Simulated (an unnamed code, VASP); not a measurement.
# FeSb: VASP beside the unnamed code, part 2 of 2

One calculation is typed for both programs; each brings its own data sets and cutoff. How far apart do they land?  The cell comes out of the VASP series on this material, whose earlier steps may have relaxed, scaled or displaced it; both programs get it as it stands.

VASP 6.6.1 and the unnamed code.

So far: Set-up; VASP: relaxation of cell and atoms, PBEsol, DFT+U.

## Step 3: unnamed code: relaxation of cell and atoms, PBEsol, DFT+U

Level of this step: the unnamed code beside VASP: Kohn-Sham DFT, plane waves, PBEsol, DFT+U (unnamed code).

The unnamed code runs on its default PAW (the set named soft_2) files.

The same cell, functional, mesh and smearing now go to the unnamed code, which takes its cutoff from its data sets.

input.yaml reads:

```yaml
crystal:
  lattice:
    - [4.1110913475, 0.0, 0.0]
    - [-2.0555456738, 3.5603095443, 0.0]
    - [0.0, 0.0, 5.7373569831]
  atoms:
    - { symbol: Sb, position: [0.6666666667, 0.3333333333, 0.75] }
    - { symbol: Sb, position: [0.3333333333, 0.6666666667, 0.25] }
    - { symbol: Fe, position: [0.0, 0.0, 0.5], spin: 3.0 }
    - { symbol: Fe, position: [0.0, 0.0, 0.0], spin: -3.0 }
hamiltonian:
  xc: pbesol
  pseudopotentials: { kind: paw }
  hubbard: { sites: [{ species: Fe, l: d, u_eff: 5.3 }] }
magnetization:
  spin_polarized: true
kpoints:
  mp_grid: { grid: [10, 10, 8] }
scf:
  occupations: { method: methfessel_paxton, width: 0.15 }
relax:
  f_tol: 0.01
  max_steps: 60
  cell: { stress_tol: 0.05 }
output:
  forces: true
  stress: true
  write_density: true
  write_potential: true
  elf: true
  volumetric_format: npy
```

Launch:

```bash
$ dft run input.yaml --threads 4 --pin off --max-ram 9216MiB --backend cpu --events-out ev --progress --plain --runs-dir out
```

Numbers of over 12 decimals in the logs are rounded to 6 here.

The log of the run:

```text
Sb: projections on atomic orbitals take those of the free atom [Kr] 4d10 5s2 5p3, of charge +0.00 (hamiltonian.pseudopotentials.projection_atoms); the dataset's partial waves leave at most 3.6e-6 of an orbital's norm unspanned inside its sphere
Fe: projections on atomic orbitals take those of the free atom [Ne] 3s2 3p6 3d6 4s2, of charge +0.00 (hamiltonian.pseudopotentials.projection_atoms); the dataset's partial waves leave at most 1.1e-6 of an orbital's norm unspanned inside its sphere
Engine: dft, aarch64-unknown-linux-gnu
Pseudopotentials: kind: paw
Pseudopotential: Sb, paw, valence charge 15, recommended cutoff 420 eV (normal), Sb.paw
Pseudopotential: Fe, paw, valence charge 16, recommended cutoff 420 eV (normal), Fe.paw
Functional definition: PBEsol
  exchange = pbesol_x
  correlation = pbesol_c
Crystal: 4 atoms, lattice volume = 83.976 Å³
Basis set: ecut = 420 eV, 1651 PW (Γ), exchange–correlation on 60×60×80 points (8 copies of the dense FFT grid, shifted against one another)
Bands: 41, of which v1, the nominal top of the filled ones, is band 31 counted from 1 (30 counted from 0)
Symmetry: 12 space group operations
Space group: P-3m1 (ITA 164), of the structure as read, at distance tolerance 4.4e-5 Å
Magnetic group: BNS 194.269 (UNI 1499), of the structure as read, at distance tolerance 4.4e-5 Å
k-points: 94 of 800
Non-local potential: Sb, projectors of the file, l = 0: 2, l = 1: 2, l = 2: 2, l = 3: 2
Non-local potential: Fe, projectors of the file, l = 0: 3, l = 1: 2, l = 2: 3, l = 3: 1
PAW form: soft (Blöchl's): semilocal exchange-correlation on the pseudo side does not see the compensation charge
PAW frozen core: Sb, regenerated for the run's functional, and the local potential with it (the file was generated under x = pbe(κ = 0.804, μ = 0.219515), c = pbe(β = 0.066725))
PAW frozen core: Fe, regenerated for the run's functional, and the local potential with it (the file was generated under x = pbe(κ = 0.804, μ = 0.219515), c = pbe(β = 0.066725))
PAW one-centre angular grid: Sb, 590 points (default); XC on 64 Gauss nodes
PAW one-centre angular grid: Fe, 590 points (default); XC on 64 Gauss nodes
Initial density: superposition of atomic densities (chi_scale 0.1, normalization cell)
Starting moments: Σ|m| = 6 μB on 2 of 4 sites
Starting magnetic order: altermagnet, g-wave, bulk spin-momentum locking; spin-degenerate planes through Γ normal to [0 0 1], [1 -1 0], [1 2 0], [2 1 0] of the run's lattice
Initial wavefunctions: pseudopotential atomic-orbital guess
Functional: x = pbesol(κ = 0.804, μ = 0.123457), c = pbesol(β = 0.046)
SCF iter   1: F=—  HF=-21705.752709 eV  |F-HF|=—  |Δ(HF+E_count)|=         —  Δρ=2.91e-2 (↑2.91e-2 ↓2.91e-2)  dr2=2.40e0  dr2_m=2.89e-1  M=0.000 μB ∫|m|=6.284 μB  β_m=1.00  ethr=3.10e-3  ⟨swp⟩=6.6  Hψ=30184  notcnv=0  defer=7
preconditioner: auto → Kerker (q_TF=auto, 2.594 Å⁻¹)  [metal: Δε(μ)=0.005 eV  Ē_g=8.252 eV  σ=0.150 eV  W_gap=0.02  n_scr=22 (ndim 8)  ℏωp=20.7 eV  f_vac=0.000  D(μ)=5.94/eV (n_scr^D=60)]
spin=Collinear: Kerker preconditioning applied to the charge; magnetization (m = ρ↑ − ρ↓) channel mixes plain (no charge-response kernel on spin).
SCF iter   2: F=—  HF=-21705.789730 eV  |F-HF|=—  |Δ(HF+E_count)|=   3.70e-2  Δρ=2.29e-2 (↑2.29e-2 ↓2.29e-2)  dr2=3.99e-1  dr2_m=2.50e-1  M=0.000 μB ∫|m|=6.858 μB  β_m=1.00  ethr=3.10e-3  ⟨swp⟩=2.0  Hψ=10717  notcnv=0  defer=514
SCF iter   3: F=—  HF=-21705.965253 eV  |F-HF|=—  |Δ(HF+E_count)|=   1.76e-1  Δρ=1.14e-2 (↑1.14e-2 ↓1.14e-2)  dr2=2.39e-1  dr2_m=7.94e-3  M=-0.000 μB ∫|m|=6.893 μB  β_m=1.00  ethr=6.44e-4  ⟨swp⟩=2.0  Hψ=8923  notcnv=0  defer=514
SCF iter   4: F=—  HF=-21706.221344 eV  |F-HF|=—  |Δ(HF+E_count)|=   2.56e-1  Δρ=6.92e-3 (↑6.89e-3 ↓6.92e-3)  dr2=4.23e-2  dr2_m=1.52e-2  M=0.004 μB ∫|m|=6.940 μB  β_m=1.00  ethr=3.85e-4  ⟨swp⟩=3.0  Hψ=16179  notcnv=0  defer=536
SCF iter   5: F=—  HF=-21706.489968 eV  |F-HF|=—  |Δ(HF+E_count)|=   2.69e-1  Δρ=5.48e-3 (↑5.41e-3 ↓5.48e-3)  dr2=2.59e-2  dr2_m=4.94e-3  M=-0.003 μB ∫|m|=6.951 μB  β_m=1.00  ethr=6.83e-5  ⟨swp⟩=2.0  Hψ=13295  notcnv=0  defer=536
SCF iter   6: F=—  HF=-21706.754631 eV  |F-HF|=—  |Δ(HF+E_count)|=   2.65e-1  Δρ=5.22e-3 (↑5.22e-3 ↓5.05e-3)  dr2=1.95e-2  dr2_m=4.44e-3  M=0.003 μB ∫|m|=6.928 μB  β_m=0.30  ethr=4.18e-5  ⟨swp⟩=2.0  Hψ=14247  notcnv=0  defer=528
Mixer restart at iter 6: flushing history
spin-set hold released at iteration 6 (site moments contracting): the magnetisation degrees of freedom join the quasi-Newton model from the next iteration; the mixer history was flushed
SCF iter   7: F=—  HF=-21708.697562 eV  |F-HF|=—  |Δ(HF+E_count)|=         —  Δρ=2.48e-2 (↑2.48e-2 ↓2.48e-2)  dr2=3.23e-1  dr2_m=3.17e-1  M=0.000 μB ∫|m|=6.481 μB  β_m=1.00  ethr=3.14e-5  ⟨swp⟩=1.4  Hψ=8775  notcnv=0  defer=518
Mixer restart at iter 7: flushing history
SCF iter   8: F=—  HF=-21707.725284 eV  |F-HF|=—  |Δ(HF+E_count)|=   9.72e-1  Δρ=7.42e-3 (↑7.42e-3 ↓7.36e-3)  dr2=4.15e-2  dr2_m=1.66e-2  M=0.000 μB ∫|m|=6.445 μB  β_m=0.30  ethr=8.06e-5  ⟨swp⟩=2.8  Hψ=16706  notcnv=0  defer=653
[...]
Mixer restart at iter 34: flushing history
iteration 34: the input's own smearing fills from here on; a Gaussian of 0.15 eV has filled iterations ahead of it
SCF iter  35: F=—  HF=-21707.710555 eV  |F-HF|=—  |Δ(HF+E_count)|=   4.35e-6  S|Δr|=    0.00e0  Δρ=8.85e-5 (↑8.85e-5 ↓7.98e-5)  dr2=1.54e-5  dr2_m=5.93e-7  M=0.000 μB ∫|m|=6.450 μB  β_m=0.60  ethr=1.90e-8  ⟨swp⟩=2.0  Hψ=12811  notcnv=0  defer=491
SCF iter  36: F=—  HF=-21707.710552 eV  |F-HF|=—  |Δ(HF+E_count)|=   2.82e-6  S|Δr|=    0.00e0  Δρ=3.59e-5 (↑2.31e-5 ↓3.59e-5)  dr2=5.46e-7  dr2_m=4.97e-7  M=-0.000 μB ∫|m|=6.449 μB  β_m=0.80  ethr=1.90e-8  ⟨swp⟩=2.0  Hψ=12181  notcnv=0  defer=491
SCF iter  37: F=—  HF=-21707.710554 eV  |F-HF|=—  |Δ(HF+E_count)|=   1.56e-6  S|Δr|=    0.00e0  Δρ=4.23e-5 (↑4.23e-5 ↓2.28e-5)  dr2=2.16e-6  dr2_m=2.54e-7  M=0.000 μB ∫|m|=6.449 μB  β_m=0.80  ethr=8.80e-10  ⟨swp⟩=2.0  Hψ=12814  notcnv=0  defer=491
SCF iter  38: F=—  HF=-21707.710555 eV  |F-HF|=—  |Δ(HF+E_count)|=   1.18e-6  S|Δr|=    0.00e0  Δρ=2.55e-5 (↑2.55e-5 ↓2.13e-5)  dr2=1.07e-6  dr2_m=7.47e-8  M=-0.000 μB ∫|m|=6.449 μB  β_m=0.83  ethr=8.80e-10  ⟨swp⟩=2.1  Hψ=12962  notcnv=0  defer=491
SCF iter  39: F=—  HF=-21707.710555 eV  |F-HF|=—  |Δ(HF+E_count)|=   3.72e-7  S|Δr|=    0.00e0  Δρ=1.23e-5 (↑1.20e-5 ↓1.23e-5)  dr2=1.84e-7  dr2_m=3.61e-8  M=-0.000 μB ∫|m|=6.449 μB  β_m=0.92  ethr=8.80e-10  ⟨swp⟩=2.1  Hψ=11032  notcnv=0  defer=491
SCF iter  40: F=-21707.710556 eV  HF=-21707.710556 eV  |F-HF|=1.13e-8  |Δ(HF+E_count)|=   7.02e-7  S|Δr|=    0.00e0  Δρ=5.85e-6 (↑5.85e-6 ↓5.46e-6)  dr2=3.77e-8  dr2_m=8.12e-9  M=-0.000 μB ∫|m|=6.449 μB  ethr=1.61e-10  ⟨swp⟩=1.0  Hψ=21427  notcnv=0
SCF 1 converged in 40 iterations: F = -21707.710556 eV  dr2 = 3.77e-8
a single-point calculation of the run's input, under the relaxation's own `scf.mixing.negative_modes` where the relaxation goes by `scf.lower_state_search: light` itself or types `scf.max_iter`, was made at the relaxed geometry, from the atoms, in 40 SCF iterations in all. It converged +0.0 meV from the relaxation's final energy, with moments (0.00, 0.00, 3.07, -3.07 Bohr magnetons, atom by atom), which does not count as lower, and the relaxation's result stands. No further magnetic order was relaxed to its end, and one can end lower (see `relax.adjacent_minimum`). Of the state that the single point found these notices stand: [rest of the remark cut]
SCF converged after 10 iterations
Stability not checked: this state was not tested for a lower state beside it, because cold or Methfessel-Paxton smearing, or corrected tetrahedra, fill the levels in a way that the test cannot read (fill_not_monotonic; see scf.lower_state_search)
Magnetization: -0.0000 μB (31.0000 up, 31.0000 down)
Absolute magnetization: 6.4496 μB (∫|ρ↑−ρ↓|, with the PAW one-centre terms)
Spin contamination: 3.2702 ħ² per cell (⟨S²⟩ above its minimum at these occupations)
Per-site moments (μB) at R_I (Å): [(1.1483991054447694e-7, 1.157637), (1.1483991038406018e-7, 1.157637), (3.067996, 1.157637), (-3.067999, 1.157641)]
Free energy (F): -21707.710556 eV
Harris-Foulkes:  -21707.710556 eV  (|F-HF|=1.46e-11)
Internal energy: -21707.709775 eV  (E = F + TS)
E sigma→0 (E₀):  -21707.710361 eV
Entropy (-TS):   -0.000781 eV (-0.195 meV/atom)
Fermi energy:    11.979971 eV
Step filling:    the computed levels leave a gap of 0.0022 eV = 0.0 smearing widths at the electron count; against every level under it full and every level over it empty, smearing changes F+E_penalty+E_count by -1.388 meV and its σ→0 estimate by -1.193 meV
--- Per-component energies (eV) ---
  E_band       = -947.943995
  E_kinetic    = 1106.507193
  E_local      = -8589.978848  (includes V_loc(G=0)·N_el)
  E_nonlocal   = 1193.331942
  E_hartree    = 3732.718252
  E_xc         = -502.995932
  E_vxc        = -487.836996  (∫ρ·V_xc dr)
  E_hubbard    = 2.711898  (on-site DFT+U / exact-exchange correction)
  E_vhub       = -29.600005  (the Hubbard potential's part of the band-sum identity)
  E_paw        = -11683.646413  (= ΣΔE_a)
  E_vpaw       = -1605.805519  (= ΣTr[D̂ρ^β])
  E_aug_tail   = 0.001771  (compensation charges beyond the density's cutoff)
  E_ewald      = -6967.381756
  E_core_change = 1.022117  (= ΣΔE_core)
  E_smearing   = -0.000781  (= −TS)
  E_closure    = 0.000000  (closes the sum)
  Σ components = -21707.710556   (vs F -21707.710556, Δ=0.00e0)
--- Forces (eV/Å), atoms counted from 1 ---
  atom   1  Sb     0.00000000    -0.00000000     0.00003547
  atom   2  Sb     0.00000000     0.00000000    -0.00003547
  atom   3  Fe     0.00000000    -0.00000000     0.00000000
  atom   4  Fe     0.00000000    -0.00000000     0.00000000
  max |Σ_I F_I| component: 4.63e-18 eV/Å
--- Stress (GPa, compression-positive) ---
        0.007260      -0.000000      -0.000000
       -0.000000       0.007260      -0.000000
       -0.000000      -0.000000      -0.004476
  P = ⅓ Tr σ = 0.0033 GPa (0.033 kbar)
--- Band table (eV; the first three rows and the last of 188) ---
  k-point 0 ↑: bands = [... 27 lower, 9.2967, 12.0896, 12.0896, 13.0288, 13.0288, 14.2760, 14.3313, 14.5054, ... 6 higher]
  k-point 1 ↑: bands = [... 27 lower, 9.2318, 12.1998, 12.1998, 13.0467, 13.0467, 13.8256, 14.1083, 14.7601, ... 6 higher]
  k-point 2 ↑: bands = [... 27 lower, 9.0842, 12.4749, 12.4749, 12.8018, 13.0914, 13.0914, 13.9138, 14.8682, ... 6 higher]
  k-point 93 ↓: bands = [... 27 lower, 8.1438, 8.2007, 9.9430, 9.9476, 14.0544, 14.4867, 14.5900, 14.9779, ... 6 higher]
--- Relaxed structure (4 steps of the walk, 4 accepted, 1 SCFs on fresh bases) ---
  F+E_penalty+E_count = -21707.71055618 eV   max|allowed force component| = 3.547e-5 eV/Å   (the final SCF, on the basis selected at the relaxed cell)
  cell:  # Å, volume = 86.6729 Å³
    - [4.181372, 2.936103514079423e-11, 5.851223808785181e-18]
    - [-2.090686, 3.621175, -3.900815872533994e-18]
    - [8.165851094276063e-18, -1.5715187757717518e-18, 5.724204]
  atoms:
    - { symbol: Sb, position: [0.666667, 0.333333, 0.749998] }
    - { symbol: Sb, position: [0.333333, 0.666667, 0.250002] }
    - { symbol: Fe, position: [0.0, 0, 0.500000] }
    - { symbol: Fe, position: [0, 0, 0] }
```

The job ended after 1.9 min (4 threads of Arm Neoverse V1, shared host; peak memory 1.1 GiB).

## Step 4: Side by side

Known differences besides the PAW data sets themselves: U acts on the PAW sphere in VASP and on atomic orbitals in the unnamed code, so only states and trends compare; both relaxations stop at a tolerance, which leaves soft axes loose, and VASP keeps its plane-wave basis; the data sets hold 62 valence electrons in the unnamed code (default PAW (the set named soft_2) files) and 26 in VASP; the cutoff is 420 eV in the unnamed code and 450 eV in VASP; the unnamed code makes its cores anew for this functional, VASP keeps those of its PBE data sets; the unnamed code adds a Pulay correction to the stress that steers its cell, VASP none; site moments are counted in spheres of each program's own size. Total energies have different zeros and are not compared.

The two programs side by side:

| quantity | unnamed code | VASP | difference |
| --- | --- | --- | --- |
| volume (Å³) | 86.67 | 84.11 | +3.04 % |
| edge a after relaxation, in the typed setting (Å) | 4.181 | 4.109 | +1.75 % |
| edge c after relaxation, in the typed setting (Å) | 5.724 | 5.752 | -0.47 % |
| moment on Fe4 (μB) | -3.07 | -3.23 | +0.16 |
| moment on Fe3 (μB) | 3.07 | 3.23 | -0.16 |

The walks stopped with 0.00 GPa left in the unnamed code and -0.01 GPa in VASP; each walk ends within a tolerance, so the volume difference is uncertain by about these residues over the bulk modulus, most in soft cells.

## Step 5: Results

```
difference in moment on Fe4 (relaxation of cell and atoms, PBEsol, DFT+U) : 0.16 μB
difference in volume (relaxation of cell and atoms, PBEsol, DFT+U)        : +3.0 %
```

**Reading.** The difference in moment on Fe4 is 0.16 μB (relaxation of cell and atoms, PBEsol, DFT+U). Among the rows given in per cent, the largest difference of the relaxation of cell and atoms, PBEsol, DFT+U pair is in volume, +3.0 %. How closely two codes agree says nothing of how well the functional describes the real material.

[Lines on the potential files, build, host, timing and source positions are cut from VASP's logs without a mark.]

[Logs are printed without paths, hosts, clocks, repeated set-up lines and the standing remarks that a program may print on its own settings, such as how far it seeks lower states.]

[Hosts, paths, dates, database ids (printed as entryN), source tags and the programs' standing remarks are cut or masked in the printed files.]
